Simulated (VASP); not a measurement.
# ZrSe3 with PBEsol: from relaxation to properties, part 6 of 7

Wanted: the relaxed cell of ZrSe3 and its properties. The start is a cell from a database of measured crystal structures.

VASP 6.6.1; PBEsol; plane waves and PAW (Zr_sv, Se).

Still holding for the runs below: The gap is under twice the smearing width, so the edge states are partly filled and the run can't tell a small gap from a semimetal.

So far, gap on the k-mesh (eV): step 2 (full relaxation (PBEsol)) 0.0472; step 3 (second relaxation) 0.0471; step 6 (density of states (PBEsol)) 0.0474; step 7 (vibrations at Γ (PBEsol)) 0.0707; step 8 (volume scan with PBEsol, volume scale 0.94) 0.0395.

### Step 9. Volume scan with PBEsol, volume scale 0.96

Input file INCAR:

```
SYSTEM = ZrSe3
PREC = Accurate
ENCUT = 400
EDIFF = 1E-06
NELM = 100
ISMEAR = 0
SIGMA = 0.05
LREAL = .FALSE.
ALGO = Normal
GGA = PS
NBANDS = 38
LASPH = .TRUE.
LORBIT = 11
LWAVE = .FALSE.
LCHARG = .FALSE.
KPAR = 4
ISIF = 2
```

Input file POSCAR:

```
ZrSe3
1.0
    5.3043896914      0.0000000000      0.0014021497
    0.0000000000      3.6771448287      0.0000000000
   -1.2027741413      0.0000000000      9.2236739251
Zr Se
2 6
Direct
    0.2855363512      0.2500000000      0.6572400187
    0.7144636488      0.7500000000      0.3427599813
    0.7630953288      0.2500000000      0.5561064748
    0.2369046712      0.7500000000      0.4438935252
    0.4515399475      0.2500000000      0.1749016445
    0.5484600525      0.7500000000      0.8250983555
    0.8931627708      0.2500000000      0.1697331022
    0.1068372292      0.7500000000      0.8302668978
```

Input file KPOINTS:

```
Automatic mesh
0
Gamma
4 5 2
0 0 0
```

PAW data sets: Zr_sv and Se (PBE family, release 64).

The run is started by

```console
$ mpirun -np 4 vasp_std
```

Log:

```text
[... set-up lines as in an earlier step ...]
 entering main loop
       N       E                     dE             d eps       ncg     rms          rms(c)
DAV:   1     0.409778434914E+03    0.40978E+03   -0.24868E+04  1376   0.118E+03
DAV:   2    -0.155265064842E+02   -0.42530E+03   -0.41400E+03  1672   0.307E+02
DAV:   3    -0.497678952441E+02   -0.34241E+02   -0.33864E+02  1976   0.766E+01
DAV:   4    -0.521973454981E+02   -0.24295E+01   -0.24248E+01  2152   0.167E+01
DAV:   5    -0.522921988653E+02   -0.94853E-01   -0.94845E-01  1878   0.252E+00    0.231E+01
DAV:   6    -0.500433691904E+02    0.22488E+01   -0.67387E+00  1568   0.113E+01    0.990E+00
DAV:   7    -0.498515139226E+02    0.19186E+00   -0.11516E+00  2038   0.440E+00    0.345E+00
DAV:   8    -0.498490581846E+02    0.24557E-02   -0.15525E-01  1668   0.168E+00    0.936E-01
DAV:   9    -0.498466209868E+02    0.24372E-02   -0.22858E-02  1680   0.685E-01    0.311E-01
DAV:  10    -0.498463165229E+02    0.30446E-03   -0.43590E-03  1894   0.329E-01    0.138E-01
DAV:  11    -0.498463188987E+02   -0.23759E-05   -0.62190E-04  1598   0.117E-01    0.450E-02
DAV:  12    -0.498463374883E+02   -0.18590E-04   -0.14048E-04  1760   0.510E-02    0.277E-02
DAV:  13    -0.498463375035E+02   -0.15183E-07   -0.11004E-05  1904   0.167E-02    0.955E-03
DAV:  14    -0.498463400048E+02   -0.25013E-05   -0.52382E-06  1532   0.123E-02    0.339E-03
DAV:  15    -0.498463400041E+02    0.76307E-09   -0.66079E-07   978   0.373E-03
   1 F= -.49846340E+02 E0= -.49845408E+02  d E =-.186326E-02
```

Elapsed: 25 s, on 4 MPI ranks of AMD EPYC 7R32 (Zen 2), shared host; peak memory 0.95 GiB; 96 s of CPU time.

OUTCAR, selected parts (step 9):

```text
   ENCUT  =  400.0 eV  29.40 Ry    5.42 a.u.   8.65  6.00 15.17*2*pi/ulx,y,z

   NELECT =      60.0000    total number of electrons

 E-fermi :   5.3410

 k-point     1 :       0.0000    0.0000    0.0000
  band No.  band energies     occupation
    ...
     26       4.4308      2.00000
     27       4.4986      2.00000
     28       4.5604      2.00000
     29       5.0594      2.00000
     30       5.3324      1.19158
     31       5.8766      0.00000
     32       6.2380      0.00000
     33       8.0377      0.00000
     34       8.2510      0.00000
     35       8.4468      0.00000
    ...

  Total        5.0797581      4.2332320      3.8115533      0.0000000      0.0000000     -0.0041278
  in kB       45.2364528     37.6979367     33.9427876      0.0000000      0.0000000     -0.0367593
  external PRESSURE =      38.9590590 kB  Pullay stress =       0.0000000 kB

 POSITION                                       TOTAL-FORCE (eV/Angst)
 -----------------------------------------------------------------------------------
      0.72408      0.91929      6.06257        -0.009851      0.000000     -0.034190
      3.37753      2.75786      3.16251         0.009851      0.000000      0.034190
      3.37888      0.91929      5.13041        -0.000312     -0.000000      0.219540
      0.72273      2.75786      4.09466         0.000312      0.000000     -0.219540
      2.18478      0.91929      1.61387        -0.472992      0.000000     -0.272036
      1.91684      2.75786      7.61121         0.472992      0.000000      0.272036
      4.53353      0.91929      1.56682         0.466772      0.000000     -0.290012
     -0.43192      2.75786      7.65826        -0.466772     -0.000000      0.290012
 -----------------------------------------------------------------------------------
    total drift:                               -0.000000      0.000000      0.000000

  FREE ENERGIE OF THE ION-ELECTRON SYSTEM (eV)
  ---------------------------------------------------
  free  energy   TOTEN  =       -49.8463400041 eV

  energy  without entropy=      -49.8444767408  energy(sigma->0) =      -49.84540837

[... 5 parts as in an earlier step ...]

[... 11 further parts left out ...]
```

This step gave:

```
free energy (TOTEN)            : -49.85 eV
energy at zero smearing        : -49.85 eV
Fermi energy                   : 5.341 eV
pressure                       : 3.896 GPa
gap on the k-mesh              : 0.04210 eV
least direct gap on the k-mesh : 0.3977 eV
```

Force by atom:

| atom | x (eV/Å) | y (eV/Å) | z (eV/Å) | size |
| --- | --- | --- | --- | --- |
| Zr1 | -0.010 | 0.000 | -0.034 | 0.036 |
| Zr2 | 0.010 | 0.000 | 0.034 | 0.036 |
| Se3 | 0.000 | 0.000 | 0.220 | 0.220 |
| Se4 | 0.000 | 0.000 | -0.220 | 0.220 |
| Se5 | -0.473 | 0.000 | -0.272 | 0.546 |
| Se6 | 0.473 | 0.000 | 0.272 | 0.546 |
| Se7 | 0.467 | 0.000 | -0.290 | 0.550 |
| Se8 | -0.467 | 0.000 | 0.290 | 0.550 |

The pressure falls from 6.17 to 3.90 GPa.

The run ends at a pressure of 3.90 GPa, with forces up to 0.55 eV/Å.

### Step 10. Volume scan with PBEsol, volume scale 0.98

INCAR is that of step 9.

Changes to POSCAR since step 9:

```diff
@@ -2,5 +2,5 @@
 1.0
-    5.3043896914      0.0000000000      0.0014021497
-    0.0000000000      3.6771448287      0.0000000000
-   -1.2027741413      0.0000000000      9.2236739251
+    5.3409728453      0.0000000000      0.0014118200
+    0.0000000000      3.7025052496      0.0000000000
+   -1.2110693975      0.0000000000      9.2872874796
 Zr Se
```

KPOINTS is that of step 9.

The run is started by

```console
$ mpirun -np 4 vasp_std
```

Log:

```text
[... set-up lines as in an earlier step ...]
 entering main loop
       N       E                     dE             d eps       ncg     rms          rms(c)
DAV:   1     0.409416039188E+03    0.40942E+03   -0.24820E+04  1384   0.117E+03
DAV:   2    -0.147962217447E+02   -0.42421E+03   -0.41393E+03  1654   0.305E+02
DAV:   3    -0.499828775045E+02   -0.35187E+02   -0.34749E+02  1994   0.765E+01
DAV:   4    -0.523709924440E+02   -0.23881E+01   -0.23831E+01  2136   0.165E+01
[...]
DAV:  13    -0.499152194943E+02    0.43884E-06   -0.10352E-05  1906   0.167E-02    0.928E-03
DAV:  14    -0.499152221153E+02   -0.26210E-05   -0.51650E-06  1496   0.119E-02    0.356E-03
DAV:  15    -0.499152221146E+02    0.69485E-09   -0.69162E-07  1008   0.367E-03
   1 F= -.49915222E+02 E0= -.49914329E+02  d E =-.178622E-02
```

Wall time 25 s (4 MPI ranks); peak memory 0.95 GiB.

Parts of OUTCAR (step 10):

```text
  Total        2.4499374      2.0431262      1.8564620      0.0000000      0.0000000      0.0009985
  in kB       21.3720240     17.8232079     16.1948430      0.0000000      0.0000000      0.0087107
  external PRESSURE =      18.4633583 kB  Pullay stress =       0.0000000 kB

 POSITION                                       TOTAL-FORCE (eV/Angst)
 -----------------------------------------------------------------------------------
      0.72908      0.92563      6.10438        -0.005306     -0.000000     -0.014444
      3.40082      2.77688      3.18432         0.005306      0.000000      0.014444
      3.40219      0.92563      5.16580         0.000458     -0.000000      0.103152
      0.72772      2.77688      4.12290        -0.000458      0.000000     -0.103152
      2.19984      0.92563      1.62500        -0.228985     -0.000000     -0.129536
      1.93006      2.77688      7.66370         0.228985     -0.000000      0.129536
      4.56480      0.92563      1.57762         0.227656     -0.000000     -0.140052
     -0.43490      2.77688      7.71108        -0.227656     -0.000000      0.140052
 -----------------------------------------------------------------------------------
    total drift:                                0.000000     -0.000000      0.000000

  FREE ENERGIE OF THE ION-ELECTRON SYSTEM (eV)
  ---------------------------------------------------
  free  energy   TOTEN  =       -49.9152221146 eV

  energy  without entropy=      -49.9134358905  energy(sigma->0) =      -49.91432900

[... 1 part as in an earlier step ...]

[... 2 further parts left out ...]
[key lines of the parts left out:]
E-fermi :   5.1126
```

The pressure falls from 3.90 to 1.85 GPa.

The run ends at a pressure of 1.85 GPa, with forces up to 0.27 eV/Å.

### Step 11. Volume scan with PBEsol, volume scale 1

INCAR is that of step 10.

Changes to POSCAR since step 10:

```diff
@@ -2,5 +2,5 @@
 1.0
-    5.3409728453      0.0000000000      0.0014118200
-    0.0000000000      3.7025052496      0.0000000000
-   -1.2110693975      0.0000000000      9.2872874796
+    5.3770615944      0.0000000000      0.0014213596
+    0.0000000000      3.7275229359      0.0000000000
+   -1.2192525471      0.0000000000      9.3500413256
 Zr Se
```

KPOINTS is that of step 10.

The run is started by

```console
$ mpirun -np 4 vasp_std
```

Log:

```text
[... set-up lines as in an earlier step ...]
 entering main loop
       N       E                     dE             d eps       ncg     rms          rms(c)
[... 15 cycles as in an earlier step ...]
   1 F= -.49938575E+02 E0= -.49937712E+02  d E =-.172533E-02
```

Wall time 25 s (4 MPI ranks); peak memory 0.95 GiB; 97 s of CPU time.

From OUTCAR (step 11):

```text
[... 6 parts as in an earlier step ...]

[... 1 further part left out ...]
[key lines of the parts left out:]
E-fermi :   4.8930
```

The pressure falls from 1.85 to 0.00 GPa.

The run ends at a pressure of 0.00 GPa, with forces up to 0.0053 eV/Å.

### Step 12. Volume scan with PBEsol, volume scale 1.02

INCAR is that of step 11.

Changes to POSCAR since step 11:

```diff
@@ -2,5 +2,5 @@
 1.0
-    5.3770615944      0.0000000000      0.0014213596
-    0.0000000000      3.7275229359      0.0000000000
-   -1.2192525471      0.0000000000      9.3500413256
+    5.4126723116      0.0000000000      0.0014307729
+    0.0000000000      3.7522092377      0.0000000000
+   -1.2273273026      0.0000000000      9.4119639337
 Zr Se
```

KPOINTS is that of step 11.

The run is started by

```console
$ mpirun -np 4 vasp_std
```

Log:

```text
[... set-up lines as in an earlier step ...]
 entering main loop
       N       E                     dE             d eps       ncg     rms          rms(c)
DAV:   1     0.399405947020E+03    0.39941E+03   -0.24660E+04  1392   0.117E+03
DAV:   2    -0.147594975103E+02   -0.41417E+03   -0.40289E+03  1660   0.300E+02
DAV:   3    -0.501513816764E+02   -0.35392E+02   -0.34894E+02  1950   0.761E+01
DAV:   4    -0.525879731922E+02   -0.24366E+01   -0.24311E+01  2202   0.169E+01
[...]
DAV:  13    -0.499208951592E+02    0.36952E-05   -0.14273E-05  1840   0.205E-02    0.988E-03
DAV:  14    -0.499208981841E+02   -0.30249E-05   -0.66386E-06  1422   0.120E-02    0.473E-03
DAV:  15    -0.499208981817E+02    0.24465E-08   -0.58688E-07  1008   0.352E-03
   1 F= -.49920898E+02 E0= -.49920060E+02  d E =-.167694E-02
```

Elapsed: 25 s, on 4 MPI ranks; peak memory 0.94 GiB.

Parts of OUTCAR (step 12):

```text
  Total       -2.3000139     -1.9354774     -1.6983789      0.0000000      0.0000000      0.0101267
  in kB      -19.2773369    -16.2220106    -14.2347930      0.0000000      0.0000000      0.0848762
  external PRESSURE =     -16.5780469 kB  Pullay stress =       0.0000000 kB

 POSITION                                       TOTAL-FORCE (eV/Angst)
 -----------------------------------------------------------------------------------
      0.73887      0.93805      6.18633         0.002865      0.000000      0.021944
      3.44648      2.81416      3.22707        -0.002865      0.000000     -0.021944
      3.44786      0.93805      5.23515         0.001508      0.000000     -0.105608
      0.73748      2.81416      4.17825        -0.001508     -0.000000      0.105608
      2.22938      0.93805      1.64681         0.209074      0.000000      0.124466
      1.95597      2.81416      7.76658        -0.209074      0.000000     -0.124466
      4.62608      0.93805      1.59880        -0.201771      0.000000      0.128603
     -0.44073      2.81416      7.81459         0.201771      0.000000     -0.128603
 -----------------------------------------------------------------------------------
    total drift:                                0.000000     -0.000000      0.000000

  FREE ENERGIE OF THE ION-ELECTRON SYSTEM (eV)
  ---------------------------------------------------
  free  energy   TOTEN  =       -49.9208981817 eV

  energy  without entropy=      -49.9192212429  energy(sigma->0) =      -49.92005971

[... 1 part as in an earlier step ...]

[... 2 further parts left out ...]
[key lines of the parts left out:]
E-fermi :   4.6815
```

The pressure falls from 0.00 to -1.66 GPa.

The run ends at a pressure of -1.66 GPa, with forces up to 0.24 eV/Å.

### Step 13. Volume scan with PBEsol, volume scale 1.04

INCAR is that of step 12.

Changes to POSCAR since step 12:

```diff
@@ -2,5 +2,5 @@
 1.0
-    5.4126723116      0.0000000000      0.0014307729
-    0.0000000000      3.7522092377      0.0000000000
-   -1.2273273026      0.0000000000      9.4119639337
+    5.4478205193      0.0000000000      0.0014400638
+    0.0000000000      3.7765749155      0.0000000000
+   -1.2352971837      0.0000000000      9.4730822951
 Zr Se
```

KPOINTS is that of step 12.

The run is started by

```console
$ mpirun -np 4 vasp_std
```

Log:

```text
[... set-up lines as in an earlier step ...]
 entering main loop
       N       E                     dE             d eps       ncg     rms          rms(c)
DAV:   1     0.397160612031E+03    0.39716E+03   -0.24615E+04  1392   0.117E+03
DAV:   2    -0.157428941383E+02   -0.41290E+03   -0.40203E+03  1668   0.298E+02
DAV:   3    -0.502974165245E+02   -0.34555E+02   -0.34146E+02  1978   0.755E+01
DAV:   4    -0.526510090228E+02   -0.23536E+01   -0.23490E+01  2186   0.164E+01
[...]
DAV:  13    -0.498662734890E+02    0.46251E-05   -0.18041E-05  1808   0.219E-02    0.956E-03
DAV:  14    -0.498662767542E+02   -0.32651E-05   -0.61427E-06  1450   0.112E-02    0.470E-03
DAV:  15    -0.498662767699E+02   -0.15716E-07   -0.50367E-07  1008   0.318E-03
   1 F= -.49866277E+02 E0= -.49865457E+02  d E =-.164027E-02
```

The job ended after 29 s (4 MPI ranks; peak memory 1 GiB).

From OUTCAR (step 13):

```text
  Total       -4.4461188     -3.7430660     -3.3110985      0.0000000      0.0000000      0.0146083
  in kB      -36.5480721    -30.7688239    -27.2179559      0.0000000      0.0000000      0.1200834
  external PRESSURE =     -31.5116173 kB  Pullay stress =       0.0000000 kB

 POSITION                                       TOTAL-FORCE (eV/Angst)
 -----------------------------------------------------------------------------------
      0.74366      0.94414      6.22650         0.006573      0.000000      0.038555
      3.46886      2.83243      3.24802        -0.006573      0.000000     -0.038555
      3.47025      0.94414      5.26914         0.001954      0.000000     -0.199038
      0.74227      2.83243      4.20538        -0.001954      0.000000      0.199038
      2.24385      0.94414      1.65751         0.405361      0.000000      0.237704
      1.96867      2.83243      7.81701        -0.405361      0.000000     -0.237704
      4.65612      0.94414      1.60918        -0.394009      0.000000      0.248330
     -0.44360      2.83243      7.86534         0.394009      0.000000     -0.248330
 -----------------------------------------------------------------------------------
    total drift:                                0.000000     -0.000000      0.000000

  FREE ENERGIE OF THE ION-ELECTRON SYSTEM (eV)
  ---------------------------------------------------
  free  energy   TOTEN  =       -49.8662767699 eV

  energy  without entropy=      -49.8646365028  energy(sigma->0) =      -49.86545664

[... 1 part as in an earlier step ...]

[... 2 further parts left out ...]
[key lines of the parts left out:]
E-fermi :   4.4780
```

A gap read on the k-mesh alone can miss the band edges.

The pressure falls from -1.66 to -3.15 GPa.

(Continued in part 7 of 7.)

[Lines on the potential files, build, host, timing and source positions are cut from VASP's logs without a mark.]

[Logs are printed without paths, hosts, clocks, repeated set-up lines and the standing remarks that a program may print on its own settings, such as how far it seeks lower states.]

[Hosts, paths, dates, database ids (printed as entryN), source tags and the programs' standing remarks are cut or masked in the printed files.]

[A measured line is paired with the nearest computed mode of its activity, which favours agreement.]

[In band tables of VASP the shares of atoms and orbitals are scaled to a sum of 1 inside the atoms' spheres.]
